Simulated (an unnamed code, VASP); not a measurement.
## Cu2O (Cuprite): VASP beside the unnamed code

Aim: how closely do two programs agree when they are given the same cell, functional and k mesh?

Method: plane waves, with VASP 6.6.1 beside it; band structure at r2SCAN-EpsX with an exact-exchange share of 0.11, in the unnamed code.

The database entry behind the starting cell differs from later determinations by our own check (0.1 to 0.3 % short, probably kX units), so it need not match the best structure at ambient conditions.

**1. The starting structure**

Symmetry: Pn-3m, No. 224, cubic system. The conventional cell has a = 4.260 Å, b = 4.260 Å, c = 4.260 Å, α = 90.00°, β = 90.00°, γ = 90.00°. Nearest to Cu lie 2 O at 1.84 Å. Nearest to O lie 4 Cu at 1.84 Å. Farther neighbours and most contacts between anions are not listed.

Coordinates:

```cif
data_structure
_symmetry_space_group_name_H-M 'Pn-3m:1'
_symmetry_Int_Tables_number 224
_cell_length_a 4.2600
_cell_length_b 4.2600
_cell_length_c 4.2600
_cell_angle_alpha 90.000
_cell_angle_beta 90.000
_cell_angle_gamma 90.000
_cell_volume 77.31
loop_
_atom_site_label
_atom_site_type_symbol
_atom_site_symmetry_multiplicity
_atom_site_Wyckoff_symbol
_atom_site_fract_x
_atom_site_fract_y
_atom_site_fract_z
_atom_site_occupancy
Cu1 Cu 4 b 0.25000 0.25000 0.25000 1
O1 O 2 a 0.00000 0.00000 0.00000 1
```

**2. VASP: band structure, r2SCAN-EpsX with an exact-exchange share of 0.11**

Levels along a path test the potential and the projectors away from the mesh points.

Lines of VASP's logs that name or quote its potential files are left out.

The run reads the wave functions of an earlier VASP run, which isn't shown here.

Contents of INCAR:

```
SYSTEM = Cu2O
PREC = Accurate
ENCUT = 520
EDIFF = 1E-06
NELM = 100
ISMEAR = 0
SIGMA = 0.02
LREAL = .FALSE.
ALGO = Normal
LHFCALC = .TRUE.
AEXX = 0.11
METAGGA = R2SCAN
LASPH = .TRUE.
NBANDS = 34
PRECFOCK = Fast
HFRCUT = -1
LORBIT = 11
LWAVE = .FALSE.
LCHARG = .FALSE.
KPAR = 2
```

Contents of POSCAR:

```
Cu2O
1.0
    4.2600000000      0.0000000000      0.0000000000
    0.0000000000      4.2600000000      0.0000000000
    0.0000000000      0.0000000000      4.2600000000
Cu O
4 2
Direct
    0.2500000000      0.2500000000      0.2500000000
    0.2500000000      0.7500000000      0.7500000000
    0.7500000000      0.7500000000      0.2500000000
    0.7500000000      0.2500000000      0.7500000000
    0.0000000000      0.0000000000      0.0000000000
    0.5000000000      0.5000000000      0.5000000000
```

Contents of KPOINTS:

```
Automatic mesh
0
Gamma
3 3 3
0 0 0
```

Contents of KPOINTS_OPT:

```
Line mode
6
Line-mode
Reciprocal
  0.00000000   0.00000000   0.00000000 GAMMA
  0.00000000   0.50000000   0.00000000 X

  0.00000000   0.50000000   0.00000000 X
  0.50000000   0.50000000   0.00000000 M

  0.50000000   0.50000000   0.00000000 M
  0.00000000   0.00000000   0.00000000 GAMMA

  0.00000000   0.00000000   0.00000000 GAMMA
  0.50000000   0.50000000   0.50000000 R

  0.50000000   0.50000000   0.50000000 R
  0.00000000   0.50000000   0.00000000 X

  0.50000000   0.50000000   0.00000000 M
  0.50000000   0.50000000   0.50000000 R
```

Potentials, in the order of the species: Cu and O (PBE family, release 64).

The run is started by

```bash
$ mpirun -np 8 vasp_std
```

Numbers of over 12 decimals in the logs are rounded to 6 here.

The program printed:

```text
[banner, memory and clock lines left out]
running    8 mpi-ranks, on    1 nodes
 distrk:  each k-point on    4 cores,    2 groups
 distr:  one band on    1 cores,    4 groups

 POSCAR found type information on POSCAR CuO
 POSCAR found :  2 types and       6 ions
|                                                                             |
|           W    W    AA    RRRRR   N    N  II  N    N   GGGG   !!!           |
|           W    W   A  A   R    R  NN   N  II  NN   N  G    G  !!!           |
|           W    W  A    A  R    R  N N  N  II  N N  N  G       !!!           |
|           W WW W  AAAAAA  RRRRR   N  N N  II  N  N N  G  GGG   !            |
|           WW  WW  A    A  R   R   N   NN  II  N   NN  G    G                |
|           W    W  A    A  R    R  N    N  II  N    N   GGGG   !!!           |
|                                                                             |
|     For optimal performance we recommend to set                             |
|       NCORE = 2 up to number-of-cores-per-socket                            |
|     NCORE specifies how many cores store one orbital (NPAR=cpu/NCORE).      |
|     This setting can greatly improve the performance of VASP for DFT.       |
|     The default, NCORE=1 might be grossly inefficient on modern             |
|     multi-core architectures or massively parallel machines. Do your        |
|     Unfortunately you need to use the default for GW and RPA                |
|     calculations (for HF NCORE is supported but not extensively tested      |
|     yet).                                                                   |
|                                                                             |

|                                                                             |
|               ----> ADVICE to this user running VASP <----                  |
|                                                                             |
|     You enforced a specific xc type in the INCAR file but a different       |
|     [... a line on the potential file left out ...]
|     I HOPE YOU KNOW WHAT YOU ARE DOING!                                     |
|                                                                             |

 LDA part: xc-table for (None), standard interpolation
|                                                                             |
|           W    W    AA    RRRRR   N    N  II  N    N   GGGG   !!!           |
|           W    W   A  A   R    R  NN   N  II  NN   N  G    G  !!!           |
|           W    W  A    A  R    R  N N  N  II  N N  N  G       !!!           |
|           W WW W  AAAAAA  RRRRR   N  N N  II  N  N N  G  GGG   !            |
|           WW  WW  A    A  R   R   N   NN  II  N   NN  G    G                |
|           W    W  A    A  R    R  N    N  II  N    N   GGGG   !!!           |
|                                                                             |
|     The number of bands has been changed from the values supplied in        |
|     The orbitals not found in the WAVECAR file will be initialized with     |
|     random numbers, which is usually adequate. For correlated               |
|     calculations, however, you should redo the groundstate calculation.     |
|     I found NBANDS = 34. Now, NBANDS = 36.                                  |
|                                                                             |

 found WAVECAR, reading the header
  number of bands has changed, file:    34 present:    36
  trying to continue reading WAVECAR, but it might fail
 POSCAR, INCAR and KPOINTS ok, starting setup
 FFT: planning ... GRIDC
 FFT: planning ... GRID_SOFT
 FFT: planning ... GRID
 HFRCUT set to (new)   7.928079
 reading WAVECAR
 random initialization beyond band           34
 the WAVECAR file was read successfully
 initial charge from wavefunction
 entering main loop
       N       E                     dE             d eps       ncg     rms          rms(c)
DAV:   1    -0.580814810628E+02   -0.58081E+02   -0.25089E+00   368   0.277E+01    0.350E+00
DAV:   2    -0.578363790956E+02    0.24510E+00   -0.18097E+00   360   0.268E+01    0.877E-01
DAV:   3    -0.578558204952E+02   -0.19441E-01   -0.12778E-01   452   0.682E+00    0.341E-01
DAV:   4    -0.578588171807E+02   -0.29967E-02   -0.14877E-02   416   0.108E+00    0.277E-01
DAV:   5    -0.578586641667E+02    0.15301E-03   -0.12871E-03   404   0.848E-01    0.145E-01
DAV:   6    -0.578587041934E+02   -0.40027E-04   -0.47276E-04   424   0.281E-01    0.816E-02
DAV:   7    -0.578587219421E+02   -0.17749E-04   -0.31949E-05   412   0.678E-02    0.510E-02
DAV:   8    -0.578587287502E+02   -0.68081E-05   -0.14629E-05   404   0.333E-02    0.324E-02
DAV:   9    -0.578587293756E+02   -0.62536E-06   -0.27054E-06   260   0.182E-02
   1 F= -.57858729E+02 E0= -.57858729E+02  d E =-.120335E-17
 Start KPOINTS_OPT (optional k-point list driver)
k-point batch [1-4\36]
       N       E                     dE             ncg
DAV:   1     0.236037593581E+04    0.11942E+04      288
DAV:   2     0.269225545708E+03   -0.20912E+04      292
DAV:   3    -0.907722252956E+02   -0.36000E+03      360
DAV:   4    -0.119173644076E+03   -0.28401E+02      404
DAV:   5    -0.119809904431E+03   -0.63626E+00      380
DAV:   6    -0.119818345812E+03   -0.84414E-02      408
DAV:   7    -0.119818593322E+03   -0.24751E-03      392
DAV:   8    -0.119818605955E+03   -0.12633E-04      352
DAV:   9    -0.119818606362E+03   -0.40698E-06      296
[...]
k-point batch [33-36\36]
       N       E                     dE             ncg
DAV:   1     0.230081039974E+04   -0.56220E+04      288
DAV:   2     0.237776861628E+03   -0.20630E+04      292
DAV:   3    -0.101606829434E+03   -0.33938E+03      360
DAV:   4    -0.127196724052E+03   -0.25590E+02      356
DAV:   5    -0.127660723312E+03   -0.46400E+00      324
DAV:   6    -0.127667591365E+03   -0.68681E-02      348
DAV:   7    -0.127667748625E+03   -0.15726E-03      392
DAV:   8    -0.127667753027E+03   -0.44020E-05      240
DAV:   9    -0.127667753291E+03   -0.26439E-06      192
```

Hardware: 8 MPI ranks of Intel Xeon Platinum 8488C (Sapphire Rapids), shared host.

From OUTCAR (step 2):

```text
ion  position               nearest neighbor table
   1  0.250  0.250  0.250-   5 1.84   6 1.84
   2  0.250  0.750  0.750-   5 1.84   6 1.84
   3  0.750  0.750  0.250-   5 1.84   6 1.84
   4  0.750  0.250  0.750-   5 1.84   6 1.84
   5  0.000  0.000  0.000-   1 1.84   2 1.84   3 1.84   4 1.84
   6  0.500  0.500  0.500-   1 1.84   2 1.84   3 1.84   4 1.84

  LATTYP: Found a simple cubic cell.
 ALAT       =     4.2600000000

 Subroutine GETGRP returns: Found 48 space group operations
 (whereof 24 operations were pure point group operations)

The static configuration has the point symmetry T_d .
 The point group associated with its full space group is O_h .

 Found      4 irreducible k-points:

   k-points           NKPTS =      4   k-points in BZ     NKDIM =     27   number of bands    NBANDS=     36

   dimension x,y,z NGX =    32 NGY =   32 NGZ =   32
   dimension x,y,z NGXF=    64 NGYF=   64 NGZF=   64

   ENCUT  =  520.0 eV  38.22 Ry    6.18 a.u.   7.92  7.92  7.92*2*pi/ulx,y,z

   NELECT =      56.0000    total number of electrons

 k-points in reciprocal lattice and weights: Automatic mesh
   0.00000000  0.00000000  0.00000000       0.037
   0.33333333  0.00000000  0.00000000       0.222
   0.33333333  0.33333333  0.00000000       0.444
   0.33333333  0.33333333  0.33333333       0.296

  exchange ACFDT corr.  =         0.00000000  see jH, gK, PRB 81, 115126

 average (electrostatic) potential at core
       1 -67.3038       2 -67.3038       3 -67.3038       4 -67.3037       5 -72.1627
       6 -72.1627

 E-fermi :   4.1284

 k-point     1 :       0.0000    0.0000    0.0000
  band No.  band energies     occupation
    ...
     24       2.0621      2.00000
     25       2.0621      2.00000
     26       4.0108      2.00000
     27       4.0108      2.00000
     28       4.0108      2.00000
     29       5.7475      0.00000
     30       6.3698      0.00000
     31       6.3698      0.00000
     32      13.6863      0.00000
     33      13.6863      0.00000
    ...

 k-point     2 :       0.3333    0.0000    0.0000
  band No.  band energies     occupation
    ...
     24       2.1137      2.00000
     25       2.2776      2.00000
     26       2.2776      2.00000
     27       3.7746      2.00000
     28       3.7746      2.00000
     29       6.6828      0.00000
     30       7.9079      0.00000
     31       7.9791      0.00000
     32      11.3512      0.00000
     33      13.2316      0.00000
    ...

 k-point     3 :       0.3333    0.3333    0.0000
  band No.  band energies     occupation
    ...
     24       2.2994      2.00000
     25       2.3675      2.00000
     26       2.4086      2.00000
     27       3.3221      2.00000
     28       3.5769      2.00000
     29       7.1095      0.00000
     30       7.6504      0.00000
     31       8.8795      0.00000
     32       9.7220      0.00000
     33      12.1315      0.00000
    ...

  energy-cutoff  :      520.00
  volume of cell :       77.31
      direct lattice vectors                 reciprocal lattice vectors
     4.260000000  0.000000000  0.000000000     0.234741784  0.000000000  0.000000000
     0.000000000  4.260000000  0.000000000     0.000000000  0.234741784  0.000000000
     0.000000000  0.000000000  4.260000000     0.000000000  0.000000000  0.234741784

 POSITION                                       TOTAL-FORCE (eV/Angst)
 -----------------------------------------------------------------------------------
      1.06500      1.06500      1.06500        -0.000000      0.000000     -0.000000
      1.06500      3.19500      3.19500         0.000000      0.000000      0.000000
      3.19500      3.19500      1.06500         0.000000     -0.000000     -0.000000
      3.19500      1.06500      3.19500        -0.000000      0.000000      0.000000
      0.00000      0.00000      0.00000        -0.000000      0.000000      0.000000
      2.13000      2.13000      2.13000         0.000000      0.000000      0.000000
 -----------------------------------------------------------------------------------
    total drift:                                0.000403     -0.000040      0.000245

  FREE ENERGIE OF THE ION-ELECTRON SYSTEM (eV)
  ---------------------------------------------------
  free  energy   TOTEN  =       -57.8587293756 eV

  energy  without entropy=      -57.8587293756  energy(sigma->0) =      -57.85872938

 total charge
# of ion       s       p       d       tot
------------------------------------------
    1        0.430   0.328   9.285  10.043
    2        0.430   0.328   9.285  10.043
    3        0.430   0.328   9.285  10.043
    4        0.430   0.328   9.285  10.043
    5        1.549   3.525   0.000   5.074
    6        1.549   3.525   0.000   5.074
--------------------------------------------------
tot          4.817   8.363  37.140  50.321

[... 1 further part left out ...]
```

This run has no spin polarisation, so a moment on Cu, if there is one, isn't seen. The k-mesh is coarse for unscreened exact exchange, which converges slowly with it.

(Continued in part 2 of 2.)

[Lines on the potential files, build, host, timing and source positions are cut from VASP's logs without a mark.]

[Logs are printed without paths, hosts, clocks, repeated set-up lines and the standing remarks that a program may print on its own settings, such as how far it seeks lower states.]

[Hosts, paths, dates, database ids (printed as entryN), source tags and the programs' standing remarks are cut or masked in the printed files.]
